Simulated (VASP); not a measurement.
# KSrZrBiO6 in VASP: notebook

Runs on KSrZrBiO6. Level: PBE. Tasks: single point.

Program: VASP 6.6.1. These are calculated values, not measurements. Logs are shortened: lines on timing, memory, paths and dates and some standing lists are left out, and cuts for length are marked.

### 1 The cell of the first run

The structure is cubic, space group F-43m (No. 216). Conventional cell: a = 8.554 Å, b = 8.554 Å, c = 8.554 Å, α = 90.00°, β = 90.00°, γ = 90.00°. Within 4.0 Å of K (site symmetry -43m) lie 12 O at 3.02 Å and 4 Zr at 3.70 Å and 4 Bi at 3.70 Å. Within 4.0 Å of Sr (site symmetry -43m) lie 12 O at 3.02 Å and 4 Zr at 3.70 Å and 4 Bi at 3.70 Å. Within 2.8 Å of Zr (site symmetry -43m) lie 6 O at 2.12 Å. Bi (site symmetry -43m) has 6 O at 2.15 Å within 2.8 Å. Within 2.8 Å of O (site symmetry 2mm) lie 1 Zr at 2.12 Å and 1 Bi at 2.15 Å.

### 2 Single point, PBE (strain +1.5%)

Input file INCAR:

```
SYSTEM = KSrZrBiO6
PREC     = Accurate       ! precision mode
ENCUT    = 520            ! plane-wave cutoff, eV
EDIFF    = 1E-7           ! SCF threshold, eV
ISMEAR   = -1             ! smearing method
SIGMA    = 0.02           ! smearing width, eV
LREAL    = .FALSE.        ! projectors in reciprocal space
LASPH    = .TRUE.         ! aspherical terms in the spheres
NELM     = 80             ! most SCF steps
ALGO     = Normal         ! electronic algorithm
ISIF     = 2              ! what is computed and relaxed
LWAVE    = .FALSE.        ! write WAVECAR
LCHARG   = .FALSE.        ! write CHGCAR
GGA      = PE             ! functional
NBANDS   = 52             ! bands
```

Input file KPOINTS:

```
regular mesh
0
G
  6 6 6
  0 0 0
```

Input file POSCAR:

```
KSrZrBiO6
1.0
    0.0000000000      4.2770609676      4.2770609676
    4.2770609676      0.0000000000      4.2770609676
    4.2770609676      4.2770609676      0.0000000000
K Sr Zr Bi O
1 1 1 1 6
Direct
    0.7500000000      0.7500000000      0.7500000000
    0.2500000000      0.2500000000      0.2500000000
    0.5000000000      0.5000000000      0.5000000000
    0.0000000000      0.0000000000      0.0000000000
    0.7482272589      0.2517727411      0.2517727411
    0.2517727411      0.7482272589      0.7482272589
    0.7482272589      0.7482272589      0.2517727411
    0.2517727411      0.2517727411      0.7482272589
    0.2517727411      0.7482272589      0.2517727411
    0.7482272589      0.2517727411      0.7482272589
```

Potentials or basis: VASP PAW PBE potentials, release 64 (K_sv, Sr_sv, Zr_sv, Bi_d, O).

Command:

```sh
$ cat potpaw_PBE.64/K_sv/POTCAR potpaw_PBE.64/Sr_sv/POTCAR potpaw_PBE.64/Zr_sv/POTCAR potpaw_PBE.64/Bi_d/POTCAR potpaw_PBE.64/O/POTCAR > POTCAR
$ mpirun -np 1 vasp_std > vasp.out
```

OUTCAR:

```text
SYSTEM = KSrZrBiO6
   PREC = Accurate
   ENCUT = 520
   EDIFF = 1E-7
   ISMEAR = -1
   LREAL = .FALSE.
   LASPH = .TRUE.
   NELM = 80
   ISIF = 2
   GGA = PE

 ion  position               nearest neighbor table
   1  0.750  0.750  0.750-   3 3.70   3 3.70   3 3.70   4 3.70   4 3.70   4 3.70   4 3.70   3 3.70
                             2 4.28   2 4.28   2 4.28   2 4.28   2 4.28   2 4.28
   2  0.250  0.250  0.250-   5 3.02   8 3.02   9 3.02   6 3.02   8 3.02  10 3.02   6 3.02   7 3.02
                             9 3.02   5 3.02   7 3.02  10 3.02   4 3.70   4 3.70   3 3.70   4 3.70
   3  0.500  0.500  0.500-   5 2.12   6 2.12   7 2.12   8 2.12   9 2.12  10 2.12   2 3.70   2 3.70
                             2 3.70   1 3.70   1 3.70   1 3.70   2 3.70   1 3.70
   4  0.000  0.000  0.000-   5 2.15   6 2.15   7 2.15   8 2.15   9 2.15  10 2.15   1 3.70   1 3.70
                             1 3.70   2 3.70   2 3.70   2 3.70   2 3.70   1 3.70
   5  0.748  0.252  0.252-   3 2.12   4 2.15   2 3.02   2 3.02
   6  0.252  0.748  0.748-   3 2.12   4 2.15   2 3.02   2 3.02
   7  0.748  0.748  0.252-   3 2.12   4 2.15   2 3.02   2 3.02
   8  0.252  0.252  0.748-   3 2.12   4 2.15   2 3.02   2 3.02
   9  0.252  0.748  0.252-   3 2.12   4 2.15   2 3.02   2 3.02
  10  0.748  0.252  0.748-   3 2.12   4 2.15   2 3.02   2 3.02

  LATTYP: Found a face centered cubic cell.
 ALAT       =     8.5541219352

  Lattice vectors:

 A1 = (   0.0000000000,   4.2770609676,   4.2770609676)
 A2 = (   4.2770609676,   0.0000000000,   4.2770609676)
 A3 = (   4.2770609676,   4.2770609676,   0.0000000000)

Analysis of symmetry for initial positions (statically):
[... 5 lines left out ...]
 face centered cubic supercell.

 Subroutine GETGRP returns: Found 24 space group operations
 (whereof 24 operations were pure point group operations)
 out of a pool of 48 trial point group operations.

The static configuration has the point symmetry T_d .

Analysis of symmetry for dynamics (positions and initial velocities):
[... 5 lines left out ...]
 face centered cubic supercell.

 Subroutine GETGRP returns: Found 24 space group operations
 (whereof 24 operations were pure point group operations)
 out of a pool of 48 trial point group operations.

The dynamic configuration has the point symmetry T_d .

 Subroutine INISYM returns: Found 24 space group operations
 (whereof 24 operations are pure point group operations),
 and found     1 'primitive' translations

----------------------------------------------------------------------------------------

                                     Primitive cell

  volume of cell :     156.4827

  direct lattice vectors                    reciprocal lattice vectors
     0.000000000  4.277060968  4.277060968    -0.116902706  0.116902706  0.116902706
     4.277060968  0.000000000  4.277060968     0.116902706 -0.116902706  0.116902706
     4.277060968  4.277060968  0.000000000     0.116902706  0.116902706 -0.116902706

  length of vectors
     6.048677627  6.048677627  6.048677627     0.202481426  0.202481426  0.202481426

  position of ions in fractional coordinates (direct lattice)
     0.750000000  0.750000000  0.750000000
     0.250000000  0.250000000  0.250000000
     0.500000000  0.500000000  0.500000000
     0.000000000  0.000000000  0.000000000
     0.748227259  0.251772741  0.251772741
     0.251772741  0.748227259  0.748227259
     0.748227259  0.748227259  0.251772741
     0.251772741  0.251772741  0.748227259
     0.251772741  0.748227259  0.251772741
     0.748227259  0.251772741  0.748227259

  ion indices of the primitive-cell ions
   primitive index   ion index
                 1           1
                 2           2
                 3           3
                 4           4
                 5           5
                 6           6
                 7           7
                 8           8
                 9           9
                10          10

----------------------------------------------------------------------------------------

 KPOINTS: regular mesh

Automatic generation of k-mesh.
 Grid dimensions read from file:
 generate k-points for:    6    6    6

 Generating k-lattice:

  Cartesian coordinates                     Fractional coordinates (reciprocal lattice)
    -0.019483784  0.019483784  0.019483784     0.166666667  0.000000000  0.000000000
     0.019483784 -0.019483784  0.019483784     0.000000000  0.166666667  0.000000000
     0.019483784  0.019483784 -0.019483784     0.000000000  0.000000000  0.166666667

  Length of vectors
     0.033746904  0.033746904  0.033746904

  Shift w.r.t. Gamma in fractional coordinates (k-lattice)
     0.000000000  0.000000000  0.000000000

 Subroutine IBZKPT returns following result:
 ===========================================

 Found     16 irreducible k-points:

 Following reciprocal coordinates:
            Coordinates               Weight
  0.000000  0.000000  0.000000      1.000000
  0.166667  0.000000  0.000000      8.000000
  0.333333  0.000000  0.000000      8.000000
  0.500000  0.000000  0.000000      4.000000
  0.166667  0.166667  0.000000      6.000000
  0.333333  0.166667  0.000000     24.000000
[... 8 lines left out ...]
 -0.333333  0.333333  0.166667     24.000000
 -0.333333  0.500000  0.166667     12.000000
   k-points           NKPTS =     16   k-points in BZ     NKDIM =     16   number of bands    NBANDS=     52
   number of dos      NEDOS =    301   number of ions     NIONS =     10
   total plane-waves  NPLWV = 110592
   dimension x,y,z NGX =    48 NGY =   48 NGZ =   48
   dimension x,y,z NGXF=    96 NGYF=   96 NGZF=   96
   ions per type =               1   1   1   1   6
   NGX,Y,Z   is equivalent  to a cutoff of  13.19, 13.19, 13.19 a.u.
   NGXF,Y,Z  is equivalent  to a cutoff of  26.39, 26.39, 26.39 a.u.
 SYSTEM =  KSrZrBiO6
   PREC   = accura    normal or accurate (medium, high low for compatibility)
   ISTART =      0    job   : 0-new  1-cont  2-samecut
   ICHARG =      2    charge: 1-file 2-atom 10-const
   ISPIN  =      1    spin polarized calculation?
   LNONCOLLINEAR =      F non collinear calculations
   LSORBIT =      F    spin-orbit coupling
   LASPH  =      T    aspherical Exc in radial PAW
   ENCUT  =  520.0 eV  38.22 Ry    6.18 a.u.  11.25 11.25 11.25*2*pi/ulx,y,z
   NELM   =     80;   NELMIN=  2; NELMDL= -5     # of ELM steps
   EDIFF  = 0.1E-06   stopping-criterion for ELM
   LREAL  =      F    real-space projection
   EDIFFG = 0.1E-05   stopping-criterion for IOM
   NSW    =      0    number of steps for IOM
   IBRION =     -1    ionic relax: 0-MD 1-quasi-New 2-CG
   NFREE  =      0    steps in history (QN), initial steepest desc. (CG)
   ISIF   =      2    stress and relaxation
   ISYM   =      2    0-nonsym 1-usesym 2-fastsym
   POTIM  = 0.5000    time-step for ionic-motion
   TEBEG  =    0.0;   TEEND  =   0.0 temperature during run
   PSTRESS=    0.0 pullay stress
   NELECT =      82.0000    total number of electrons
   NUPDOWN=      -1.0000    fix difference up-down
   EMIN   =  10.00;   EMAX   =-10.00  energy-range for DOS
   EFERMI =   0.00;   METHOD = LEGACY
   ISMEAR =    -1;   SIGMA  =   0.02  broadening in eV -4-tet -1-fermi 0-gaus
   EFERMI_NEDOS =   21; number of points for ismear=-14 and -15
   IALGO  =     38    algorithm
   IMIX   =      4    mixing-type and parameters
     AMIX     =   0.40;   BMIX     =  1.00
     AMIX_MAG =   1.60;   BMIX_MAG =  1.00
  volume/ion in A,a.u.               =      15.65       105.60
  Fermi-wavevector in a.u.,A,eV,Ry     =   1.319848  2.494152 23.701342  1.741999
  Thomas-Fermi vector in A             =   2.449717
   LORBIT       =      0    0 simple, 1 ext, 2 COOP (PROOUT), +10 PAW based schemes
   GGA     = PE    functional components
   LHFCALC =     F    Hartree Fock is set to
   AEXX    =    0.0000 exact exchange contribution
   IVDW    =     0    specifies the selected vdW correction
   LEPSILON=     F    determine dielectric tensor
   LRPA    =     F    only Hartree local field effects (RPA)
 non-spin polarized calculation
  energy-cutoff  :      520.00
  volume of cell :      156.48
 maximum number of plane-waves:      4279
 NGX is ok and might be reduce to    48
   NGX = 23   NGY = 23   NGZ = 23

 number of electron      82.0000012 magnetization

 Free energy of the ion-electron system (eV)
  ---------------------------------------------------
  ext. energy  EPLUGINS =         0.00000000
  ---------------------------------------------------
  free energy    TOTEN  =       -66.67499924 eV

  energy without entropy =      -66.67499924  energy(sigma->0) =      -66.67499924

 E-fermi :   3.1706     XC(G=0): -10.0465

 val. band max:        2.8022862667   @ k =   0.0000   0.0000   0.0000
 cond. band min:       3.5148114453   @ k =   0.5000   0.5000   0.0000
 fundamental gap:      0.7125251786
 Fermi energy:         3.1706023703

 k-point     1 :       0.0000    0.0000    0.0000
  band No.  band energies     occupation
      1     -44.9692      2.00000
      2     -31.0105      2.00000
      3     -24.7548      2.00000
      4     -23.1303      2.00000
      5     -23.1303      2.00000
      6     -23.1303      2.00000
[... 44 lines left out ...]
     51       8.6713      0.00000
     52      11.3695      0.00000

 k-point     2 :       0.1667    0.0000    0.0000
  band No.  band energies     occupation
      1     -44.9692      2.00000
      2     -31.0104      2.00000
      3     -24.7548      2.00000
      4     -23.1306      2.00000
      5     -23.1306      2.00000
      6     -23.1306      2.00000
[... 44 lines left out ...]
     51       8.9585      0.00000
     52      10.9047      0.00000
[... 713 lines left out ...]
     51      10.1626      0.00000
     52      10.3305      0.00000

 k-point    16 :      -0.3333    0.5000    0.1667
  band No.  band energies     occupation
      1     -44.9692      2.00000
      2     -31.0102      2.00000
      3     -24.7547      2.00000
      4     -23.1320      2.00000
      5     -23.1307      2.00000
      6     -23.1297      2.00000
[... 44 lines left out ...]
     51      10.2016      0.00000
     52      10.3487      0.00000

------------------------ aborting loop because EDIFF is reached ----------------------------------------

  FORCE on cell =-STRESS in cart. coord.  units (eV):
  Direction    XX          YY          ZZ          XY          YZ          ZX
  --------------------------------------------------------------------------------------
  -------------------------------------------------------------------------------------
  Total       -6.5445891     -6.5445891     -6.5445891      0.0000000      0.0000000      0.0000000
  in kB      -67.0079994    -67.0079994    -67.0079994      0.0000000      0.0000000      0.0000000
  external PRESSURE =     -67.0079994 kB  Pullay stress =       0.0000000 kB

 VOLUME and BASIS-vectors are now :
 -----------------------------------------------------------------------------
  energy-cutoff  :      520.00
  volume of cell :      156.48
      direct lattice vectors                 reciprocal lattice vectors
     0.000000000  4.277060968  4.277060968    -0.116902706  0.116902706  0.116902706
     4.277060968  0.000000000  4.277060968     0.116902706 -0.116902706  0.116902706
     4.277060968  4.277060968  0.000000000     0.116902706  0.116902706 -0.116902706

 POSITION                                       TOTAL-FORCE (eV/Angst)
 -----------------------------------------------------------------------------------
      6.41559      6.41559      6.41559        -0.000000      0.000000     -0.000000
      2.13853      2.13853      2.13853        -0.000000     -0.000000     -0.000000
      4.27706      4.27706      4.27706        -0.000000      0.000000     -0.000000
      0.00000      0.00000      0.00000        -0.000000     -0.000000     -0.000000
      2.15369      4.27706      4.27706         0.017488      0.000000      0.000000
      6.40043      4.27706      4.27706        -0.017488      0.000000      0.000000
      4.27706      4.27706      6.40043         0.000000      0.000000     -0.017488
      4.27706      4.27706      2.15369         0.000000      0.000000      0.017488
      4.27706      2.15369      4.27706         0.000000      0.017488      0.000000
      4.27706      6.40043      4.27706         0.000000     -0.017488      0.000000
 -----------------------------------------------------------------------------------
    total drift:                                0.000000      0.000000      0.000000

  FREE ENERGIE OF THE ION-ELECTRON SYSTEM (eV)
  ---------------------------------------------------
  free  energy   TOTEN  =       -66.6749992429 eV

  energy  without entropy=      -66.6749992422  energy(sigma->0) =      -66.67499924
```

Wall time 2.5 min (1 thread of AMD EPYC 9R45 (Zen 5), shared host); peak memory 0.38 GiB.

What came out:

```yaml
Free_energy: -66.6750 eV
Pressure: -6.7 GPa
Largest_force: 0.017 eV/Å
Band_gap_on_the_k_mesh: 0.71 eV, indirect (least direct gap 0.75 eV)
```

Forces in eV/Å, atoms in the order of the input:
```
K    0.000  0.000  0.000
Sr   0.000  0.000  0.000
Zr   0.000  0.000  0.000
Bi   0.000  0.000  0.000
O    0.017  0.000  0.000
O   -0.017  0.000  0.000
O    0.000  0.000 -0.017
O    0.000  0.000  0.017
O    0.000  0.017  0.000
O    0.000 -0.017  0.000
```

Levels at points of the mesh, in eV from the valence-band top:
```tsv
k point	band 39	band 40	band 41	band 42	band 43	band 44
(0.00, 0.00, 0.00)	0.00	0.00	0.00	1.12	4.46	4.46
(0.50, 0.00, 0.00)	-0.52	-0.52	-0.34	2.39	4.38	4.64
(0.50, 0.50, 0.00)	-0.87	-0.87	-0.04	0.71	4.70	5.20
```

Caveat: the cell differs from its parent crystal (strain +1.5%); spin-orbit coupling is left out, which moves the levels of the heavy elements.

(Continued in part 2 of 2.)
